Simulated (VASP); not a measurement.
## From an unnamed-code input to VASP: PNO (strained database structure)

Unnamed-code input

```yaml
crystal:
  lattice:
    - [3.1565608719, -3.164696427, 0.0039081928]
    - [3.1565608719, 3.164696427, 0.0039081928]
    - [-2.9122165365, 0.0, 3.3637224175]
  atoms:
    - { symbol: P, position: [0.7296833376, 0.0100355043, 0.0001126457] }
    - { symbol: P, position: [0.0100355043, 0.7296833376, 0.5001126457] }
    - { symbol: "N", position: [0.7140213371, 0.3845508386, 0.2525097391] }
    - { symbol: "N", position: [0.3845508386, 0.7140213371, 0.7525097391] }
    - { symbol: O, position: [0.8826364329, 0.0290725494, 0.7473776152] }
    - { symbol: O, position: [0.0290725494, 0.8826364329, 0.2473776152] }
kpoints:
  mp_grid: { grid: [6, 6, 8] }
  band_path:
    path:
      - [0.0, 0.0, 0.0]
      - [0.0, 0.0, -0.5]
      - [-0.2818409196, 0.2818409196, -0.5]
      - [0.2818409196, 0.7181590804, -0.5]
      - [0.5, 0.5, -0.5]
      - [-0.5, 0.5, 0.0]
      - [0.0, 0.5, -0.5]
      - [0.0, 0.5, 0.0]
      - [-0.05, 0.05, 0.0]
    npoints: 1
hamiltonian:
  xc: pbe
scf:
  occupations: { method: fermi_dirac, width: 0.02 }
  n_extra_bands: 5
output:
  forces: true
  stress: true
  eigenvalues: true
```

**Question.** Translate this input to VASP.

**Answer.** 

INCAR

```
IBRION = -1
SIGMA = 0.02
ENCUT = 520
PREC = Accurate
NBANDS = 25
LCHARG = .FALSE.
LWAVE = .FALSE.
NSW = 0
LREAL = .FALSE.
ISIF = 2
GGA = PE
NELM = 120
EDIFF = 1E-7
LASPH = .TRUE.
ISMEAR = -1
```

KPOINTS

```
KPOINTS created by Atomic Simulation Environment
0
Gamma
6 6 8
0 0 0
```

KPOINTS_OPT

```
special points
9
Reciprocal
0.0000000000 0.0000000000 0.0000000000 1
0.0000000000 0.0000000000 -0.5000000000 1
-0.2818409196 0.2818409196 -0.5000000000 1
0.2818409196 0.7181590804 -0.5000000000 1
0.5000000000 0.5000000000 -0.5000000000 1
-0.5000000000 0.5000000000 0.0000000000 1
0.0000000000 0.5000000000 -0.5000000000 1
0.0000000000 0.5000000000 0.0000000000 1
-0.0500000000 0.0500000000 0.0000000000 1
```

POSCAR

```
P  N  O
 1.0000000000000000
     3.1565608719000000   -3.1646964270000000    0.0039081928000000
     3.1565608719000000    3.1646964270000000    0.0039081928000000
    -2.9122165364999999    0.0000000000000000    3.3637224175000000
 P   N   O
   2   2   2
Cartesian
  2.3346395038716130 -2.2774669266709058  0.0032698727777355
  0.8785312356216134  2.2774669266709058  1.6851310815277354
  2.7323469072685058 -1.0426741094281344  0.8536661018706434
  1.2762386390185052  1.0426741094281347  2.5355273106206440
  0.7013394500848817 -2.7012705724230264  2.5175339730516209
  2.1574477183348817  2.7012705724230268  0.8356727643016212
```

VASP ran with the recommended PBE PAW datasets (32 valence electrons in the cell). Other inputs would serve too.

```csv
,unnamed code,VASP
gap between bands v and c,5.12 eV,5.08 eV
least direct gap,5.93 eV,5.90 eV
pressure,15.0 GPa,13.8 GPa
largest force,0.44 eV/Å,0.34 eV/Å
```

Datasets and cutoffs are each program's own. VASP's cell holds 32 valence electrons and the unnamed code's 32. The unnamed code's stress includes a Pulay correction; VASP's doesn't.

Time and hardware: the PBE single point behind this (6 atoms in its input) took 2.6 min of wall time on one MPI rank of Intel Xeon Platinum 8488C. Command: `mpirun -np 1 vasp_std`. The host was shared with other jobs.
